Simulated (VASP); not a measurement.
# FeGe (C2/m) in VASP: single point with PBEsol

Aim: the single point of FeGe with PBEsol.

All numbers are computed with VASP 6.6.1; they aren't measurements. Logs are shortened: lines on timing, memory, paths and dates and some standing lists are left out, and cuts for length are marked.

## 1. The structure

It takes space group C2/m (No. 12, monoclinic). The conventional cell has a = 11.647 Å, b = 3.966 Å, c = 4.895 Å, α = 90.00°, β = 104.13°, γ = 90.00°. Fe (site symmetry 2/m) has 4 Fe at 2.45 to 2.62 Å and 6 Ge at 2.46 to 2.47 Å as nearest neighbours. Fe (site symmetry 2/m) is surrounded by 6 Ge at 2.42 to 2.45 Å and 4 Fe at 2.45 to 2.64 Å. Around Fe (site symmetry m) lie 7 Ge at 2.43 to 2.75 Å and 4 Fe at 2.47 to 2.64 Å. Around Ge (site symmetry m) lie 6 Fe at 2.42 to 2.68 Å and 2 Ge at 2.68 Å. Ge (site symmetry m) is surrounded by 7 Fe at 2.45 to 2.75 Å.

The cell comes from a database or a generator and needn't be the stable form of this composition.

## 2. Single point, PBEsol, collinear spin, typed start

INCAR reads:

```
PREC = Accurate
ENCUT = 520
EDIFF = 1E-6
ISMEAR = -1
SIGMA = 0.15
LREAL = False
LASPH = True
NELM = 150
ALGO = Normal
ISIF = 2
LWAVE = False
LCHARG = False
ISPIN = 2
MAGMOM = 1.4 1.2 1.7 1.7 0 0 0 0
LORBIT = 11
LMAXMIX = 4
GGA = PS
NBANDS = 58
KPAR = 4
```

KPOINTS reads:

```
Automatic mesh
0
Gamma
  10 10 8
```

POSCAR reads:

```
FeGe
1.0
    5.8235100157     -1.9831577966      0.0000000000
    5.8235100157      1.9831577966      0.0000000000
   -1.1951642388      0.0000000000      4.7468523230
Fe Ge
4 4
Direct
    0.0000000000      0.0000000000      0.0000000000
    0.0000000000      0.0000000000      0.5000000000
    0.7940950000      0.7940950000      0.6356799000
    0.2059050000      0.2059050000      0.3643201000
    0.1877144900      0.1877144900      0.8489464900
    0.8122855100      0.8122855100      0.1510535100
    0.4312626000      0.4312626000      0.7073906200
    0.5687374000      0.5687374000      0.2926093800
```

Potentials or basis: VASP PAW PBE potentials, release 64 (Fe, Ge_d).

Run with:

```console
cat potpaw_PBE.64/Fe/POTCAR potpaw_PBE.64/Ge_d/POTCAR > POTCAR
mpirun -np 4 vasp_std > vasp.out
```

OUTCAR:

```text
PREC = Accurate
   ENCUT = 520
   EDIFF = 1E-6
   ISMEAR = -1
   LREAL = False
   LASPH = True
   NELM = 150
   ISIF = 2
   ISPIN = 2
   LORBIT = 11
   GGA = PS

 ion  position               nearest neighbor table
   1  0.000  0.000  0.000-   2 2.45   2 2.45   8 2.46   8 2.46   7 2.46   7 2.46   6 2.47   5 2.47
                             4 2.62   3 2.62
   2  0.000  0.000  0.500-   5 2.42   6 2.42   1 2.45   1 2.45   8 2.45   8 2.45   7 2.45   7 2.45
                             4 2.64   3 2.64
   3  0.794  0.794  0.636-   6 2.43   4 2.47   4 2.47   6 2.48   7 2.52   7 2.52   1 2.62   2 2.64
                             5 2.68   5 2.68   8 2.75
   4  0.206  0.206  0.364-   5 2.43   3 2.47   3 2.47   5 2.48   8 2.52   8 2.52   1 2.62   2 2.64
                             6 2.68   6 2.68   7 2.75
   5  0.188  0.188  0.849-   2 2.42   4 2.43   1 2.47   4 2.48   6 2.68   6 2.68   3 2.68   3 2.68

   6  0.812  0.812  0.151-   2 2.42   3 2.43   1 2.47   3 2.48   5 2.68   5 2.68   4 2.68   4 2.68

   7  0.431  0.431  0.707-   2 2.45   2 2.45   1 2.46   1 2.46   3 2.52   3 2.52   4 2.75   8 2.88
                             8 2.92
   8  0.569  0.569  0.293-   2 2.45   2 2.45   1 2.46   1 2.46   4 2.52   4 2.52   3 2.75   7 2.88
                             7 2.92

  LATTYP: Found a base centered monoclinic cell.
 ALAT       =    11.6470200314
 B/A-ratio  =     0.3405433821
 C/A-ratio  =     0.4202791735
 COS(beta)  =    -0.2441602146

  Lattice vectors:

 A1 = (   5.8235100157,  -1.9831577966,   0.0000000000)
 A2 = (   5.8235100157,   1.9831577966,   0.0000000000)
 A3 = (  -1.1951642388,   0.0000000000,   4.7468523230)

Analysis of symmetry for initial positions (statically):
=====================================================================
 Subroutine PRICEL returns:
 Original cell was already a primitive cell.

 Routine SETGRP: Setting up the symmetry group for a
 base centered monoclinic supercell.

 Subroutine GETGRP returns: Found  4 space group operations
 (whereof  4 operations were pure point group operations)
 out of a pool of  4 trial point group operations.

The static configuration has the point symmetry C_2h.

Analysis of symmetry for dynamics (positions and initial velocities):
=====================================================================
 Subroutine PRICEL returns:
 Original cell was already a primitive cell.

 Routine SETGRP: Setting up the symmetry group for a
 base centered monoclinic supercell.

 Subroutine GETGRP returns: Found  4 space group operations
 (whereof  4 operations were pure point group operations)
 out of a pool of  4 trial point group operations.

The dynamic configuration has the point symmetry C_2h.

Analysis of structural, dynamic, and magnetic symmetry:
=====================================================================
 Subroutine PRICEL returns:
 Original cell was already a primitive cell.

 Routine SETGRP: Setting up the symmetry group for a
 base centered monoclinic supercell.

 Subroutine GETGRP returns: Found  4 space group operations
 (whereof  4 operations were pure point group operations)
 out of a pool of  4 trial point group operations.

The overall configuration has the point symmetry C_2h.

 Subroutine INISYM returns: Found  4 space group operations
 (whereof  4 operations are pure point group operations),
 and found     1 'primitive' translations

----------------------------------------------------------------------------------------

                                     Primitive cell

  volume of cell :     109.6422

  direct lattice vectors                    reciprocal lattice vectors
     5.823510016 -1.983157797  0.000000000     0.085858872 -0.252123155  0.021617579
     5.823510016  1.983157797  0.000000000     0.085858872  0.252123155  0.021617579
    -1.195164239  0.000000000  4.746852323     0.000000000  0.000000000  0.210665918

  length of vectors
     6.151925207  6.151925207  4.894999952     0.267217422  0.267217422  0.210665918

  position of ions in fractional coordinates (direct lattice)
     0.000000000  0.000000000  0.000000000
     0.000000000  0.000000000  0.500000000
     0.794095000  0.794095000  0.635679900
     0.205905000  0.205905000  0.364320100
     0.187714490  0.187714490  0.848946490
     0.812285510  0.812285510  0.151053510
     0.431262600  0.431262600  0.707390620
     0.568737400  0.568737400  0.292609380

  ion indices of the primitive-cell ions
   primitive index   ion index
                 1           1
                 2           2
                 3           3
                 4           4
                 5           5
                 6           6
                 7           7
                 8           8

----------------------------------------------------------------------------------------

 KPOINTS: Automatic mesh

Automatic generation of k-mesh.
 Grid dimensions read from file:
 generate k-points for:   10   10    8

 Generating k-lattice:

  Cartesian coordinates                     Fractional coordinates (reciprocal lattice)
     0.008585887 -0.025212315  0.002161758     0.100000000  0.000000000  0.000000000
     0.008585887  0.025212315  0.002161758     0.000000000  0.100000000  0.000000000
     0.000000000  0.000000000  0.026333240     0.000000000  0.000000000  0.125000000

  Length of vectors
     0.026721742  0.026721742  0.026333240

  Shift w.r.t. Gamma in fractional coordinates (k-lattice)
     0.000000000  0.000000000  0.000000000

 Subroutine IBZKPT returns following result:
 ===========================================

 Found    227 irreducible k-points:

 Following reciprocal coordinates:
            Coordinates               Weight
  0.000000  0.000000  0.000000      1.000000
  0.100000  0.000000  0.000000      4.000000
  0.200000  0.000000  0.000000      4.000000
  0.300000  0.000000  0.000000      4.000000
  0.400000  0.000000  0.000000      4.000000
  0.500000  0.000000  0.000000      2.000000
[... 16 lines left out ...]
  0.300000  0.300000  0.000000      2.000000
  0.400000  0.300000 -0.000000      4.000000
 [... further k-points ...]
   k-points           NKPTS =    227   k-points in BZ     NKDIM =    227   number of bands    NBANDS=     58
   number of dos      NEDOS =    301   number of ions     NIONS =      8
   total plane-waves  NPLWV =  82944
   dimension x,y,z NGX =    48 NGY =   48 NGZ =   36
   dimension x,y,z NGXF=    96 NGYF=   96 NGZF=   72
   ions per type =               4   4
   NGX,Y,Z   is equivalent  to a cutoff of  12.97, 12.97, 12.23 a.u.
   NGXF,Y,Z  is equivalent  to a cutoff of  25.94, 25.94, 24.45 a.u.
 SYSTEM =  unknown system
   PREC   = accura    normal or accurate (medium, high low for compatibility)
   ISTART =      0    job   : 0-new  1-cont  2-samecut
   ICHARG =      2    charge: 1-file 2-atom 10-const
   ISPIN  =      2    spin polarized calculation?
   LNONCOLLINEAR =      F non collinear calculations
   LSORBIT =      F    spin-orbit coupling
   LASPH  =      T    aspherical Exc in radial PAW
   ENCUT  =  520.0 eV  38.22 Ry    6.18 a.u.  11.44 11.44  9.10*2*pi/ulx,y,z
   NELM   =    150;   NELMIN=  2; NELMDL= -5     # of ELM steps
   EDIFF  = 0.1E-05   stopping-criterion for ELM
   LREAL  =      F    real-space projection
   EDIFFG = 0.1E-04   stopping-criterion for IOM
   NSW    =      0    number of steps for IOM
   IBRION =     -1    ionic relax: 0-MD 1-quasi-New 2-CG
   NFREE  =      0    steps in history (QN), initial steepest desc. (CG)
   ISIF   =      2    stress and relaxation
   ISYM   =      2    0-nonsym 1-usesym 2-fastsym
   POTIM  = 0.5000    time-step for ionic-motion
   TEBEG  =    0.0;   TEEND  =   0.0 temperature during run
   PSTRESS=    0.0 pullay stress
   NELECT =      88.0000    total number of electrons
   NUPDOWN=      -1.0000    fix difference up-down
   EMIN   =  10.00;   EMAX   =-10.00  energy-range for DOS
   EFERMI =   0.00;   METHOD = LEGACY
   ISMEAR =    -1;   SIGMA  =   0.15  broadening in eV -4-tet -1-fermi 0-gaus
   EFERMI_NEDOS =   21; number of points for ismear=-14 and -15
   IALGO  =     38    algorithm
   IMIX   =      4    mixing-type and parameters
     AMIX     =   0.40;   BMIX     =  1.00
     AMIX_MAG =   1.60;   BMIX_MAG =  1.00
  volume/ion in A,a.u.               =      13.71        92.49
  Fermi-wavevector in a.u.,A,eV,Ry     =   1.521399  2.875027 31.492791  2.314655
  Thomas-Fermi vector in A             =   2.630119
   LORBIT       =     11    0 simple, 1 ext, 2 COOP (PROOUT), +10 PAW based schemes
   GGA     = PS    functional components
   LHFCALC =     F    Hartree Fock is set to
   AEXX    =    0.0000 exact exchange contribution
   IVDW    =     0    specifies the selected vdW correction
   LEPSILON=     F    determine dielectric tensor
   LRPA    =     F    only Hartree local field effects (RPA)
 spin polarized calculation
  energy-cutoff  :      520.00
  volume of cell :      109.64
 maximum number of plane-waves:      2983
 NGX is ok and might be reduce to    48
   NGX = 23   NGY = 23   NGZ = 19

 number of electron      88.0000001 magnetization       5.7348103

 Free energy of the ion-electron system (eV)
  ---------------------------------------------------
  ext. energy  EPLUGINS =         0.00000000
  ---------------------------------------------------
  free energy    TOTEN  =       -56.99898851 eV

  energy without entropy =      -56.51944431  energy(sigma->0) =      -56.75921641

 E-fermi :   7.2596     XC(G=0): -12.5969

 val. band max:        7.2574257189   @ k =  -0.3000   0.1000   0.0000
 cond. band min:       7.2606378422   @ k =   0.2000   0.0000   0.3750
 fundamental gap:      0.0032121233
 Fermi energy:         7.2596008826

 spin component 1

 k-point     1 :       0.0000    0.0000    0.0000
  band No.  band energies     occupation
      1     -17.4089      1.00000
      2     -17.3744      1.00000
      3     -17.3404      1.00000
      4     -17.3228      1.00000
      5     -17.3214      1.00000
      6     -17.3023      1.00000
[... 1405 lines left out ...]
     55      11.2695      0.00000
     56      12.0140      0.00000

 [... further k-points ...]

 spin component 2

 k-point     1 :       0.0000    0.0000    0.0000
  band No.  band energies     occupation
      1     -17.4197      1.00000
      2     -17.3828      1.00000
      3     -17.3519      1.00000
      4     -17.3350      1.00000
      5     -17.3337      1.00000
      6     -17.3141      1.00000
[... 1405 lines left out ...]
     55      11.5881      0.00000
     56      12.2798      0.00000

 [... further k-points ...]

 [bands above 56 left out]

------------------------ aborting loop because EDIFF is reached ----------------------------------------

  FORCE on cell =-STRESS in cart. coord.  units (eV):
  Direction    XX          YY          ZZ          XY          YZ          ZX
  --------------------------------------------------------------------------------------
  -------------------------------------------------------------------------------------
  Total       -2.8631225     -4.8071574     -3.8287767      0.0000000      0.0000000      0.5451134
  in kB      -41.8381716    -70.2459215    -55.9490621      0.0000000      0.0000000      7.9656209
  external PRESSURE =     -56.0110517 kB  Pullay stress =       0.0000000 kB

 VOLUME and BASIS-vectors are now :
 -----------------------------------------------------------------------------
  energy-cutoff  :      520.00
  volume of cell :      109.64
      direct lattice vectors                 reciprocal lattice vectors
     5.823510016 -1.983157797  0.000000000     0.085858872 -0.252123155  0.021617579
     5.823510016  1.983157797  0.000000000     0.085858872  0.252123155  0.021617579
    -1.195164239  0.000000000  4.746852323     0.000000000  0.000000000  0.210665918

 POSITION                                       TOTAL-FORCE (eV/Angst)
 -----------------------------------------------------------------------------------
      0.00000      0.00000      0.00000         0.000000      0.000000      0.000000
     -0.59758      0.00000      2.37343         0.000000      0.000000      0.000000
      8.48910      0.00000      3.01748         0.129015      0.000000      0.120132
      1.96276      0.00000      1.72937        -0.129015      0.000000     -0.120132
      1.17168      0.00000      4.02982        -0.249457      0.000000     -0.184452
      9.28017      0.00000      0.71703         0.249457      0.000000      0.184452
      4.17748      0.00000      3.35788         0.061772      0.000000     -0.226571
      6.27438      0.00000      1.38897        -0.061772      0.000000      0.226571
 -----------------------------------------------------------------------------------
    total drift:                                0.000000     -0.000000     -0.000000

  FREE ENERGIE OF THE ION-ELECTRON SYSTEM (eV)
  ---------------------------------------------------
  free  energy   TOTEN  =       -56.9989885085 eV

  energy  without entropy=      -56.5194443086  energy(sigma->0) =      -56.75921641

 total charge

# of ion       s       p       d       tot
------------------------------------------
    1        0.437   0.567   6.433   7.437
    2        0.449   0.568   6.475   7.492
    3        0.415   0.514   6.395   7.324
    4        0.415   0.514   6.395   7.324
    5        1.123   1.201  10.082  12.406
    6        1.123   1.201  10.082  12.406
    7        1.118   1.207  10.085  12.410
    8        1.118   1.207  10.085  12.410
--------------------------------------------------
tot          6.197   6.979  66.030  79.207

 magnetization (x)

# of ion       s       p       d       tot
------------------------------------------
    1        0.003  -0.005   1.396   1.395
    2        0.002  -0.003   1.174   1.173
    3        0.002   0.007   1.715   1.724
    4        0.002   0.007   1.715   1.724
    5       -0.000  -0.067   0.000  -0.067
    6       -0.000  -0.067   0.000  -0.067
    7       -0.006  -0.057   0.001  -0.062
    8       -0.006  -0.057   0.001  -0.062
--------------------------------------------------
tot         -0.004  -0.242   6.003   5.757
```

Wall time 10 min (4 MPI ranks of Intel Xeon 6975P-C (Granite Rapids), shared host); peak memory 1.8 GiB.

Results:

* Free energy: -56.9990 eV
* Pressure: -5.6 GPa
* Largest force: 0.310 eV/Å
* Band gap on the k mesh: none (metal or under the smearing width)
* Net moment: 5.73 μB per cell
* Site moments: Fe +1.40, +1.17, +1.72; Ge -0.07, -0.06 μB
* Valence electrons inside the program's atomic spheres: Fe 7.44, 7.49, 7.32; Ge 12.41

Forces on the atoms (eV/Å):
```
Fe   0.000  0.000  0.000
Fe   0.000  0.000  0.000
Fe   0.129  0.000  0.120
Fe  -0.129  0.000 -0.120
Ge  -0.249  0.000 -0.184
Ge   0.249  0.000  0.184
Ge   0.062  0.000 -0.227
Ge  -0.062  0.000  0.227
```

Caveat: the PAW data sets were made with another functional, which shifts forces and pressure a little.
